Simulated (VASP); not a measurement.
Be32C15 (a cell with a defect) (V_C), 47 atoms in the cell. The cell holds a defect, 47 atoms: a = 7.497 Å, b = 7.497 Å, c = 7.497 Å, α = 109.47°, β = 109.47°, γ = 109.47°. 

| Quantity | Value |
| --- | --- |
| Program | VASP 6.6.1 |
| Task | electric field gradients |
| Functional | PBE |
| Potentials or basis | VASP PAW PBE potentials, release 64 (Be, C) |
| Cutoff | 520 eV |
| k mesh | 1 × 1 × 1, shifted |
| Occupations | fermi-dirac, width 0.01 eV |
| Spin | collinear spin |
| Fixed moment | 1 μB |
| Dipole correction | no |
| Charge | -1 |
| Further INCAR settings | LREAL = Auto; ALGO = Normal; EDIFF = 1e-08; NBANDS = 95; NELECT = 125.0 |

Potentials or basis: VASP PAW PBE potentials, release 64 (Be, C).

The run is started by

```console
$ cat potpaw_PBE.64/Be/POTCAR potpaw_PBE.64/C/POTCAR > POTCAR
$ mpirun -np 1 vasp_std > vasp.out
```

Hardware: 1 thread of Intel(R) Xeon(R) Platinum 8488C (Sapphire Rapids) (shared host).

Problem. Estimate the wall time of this run.

Solution. Wall time 3.3 min on 1 thread of Intel(R) Xeon(R) Platinum 8488C (Sapphire Rapids) (shared host), peak memory 0.56 GiB. Counts: scf iterations 23, k points 1.
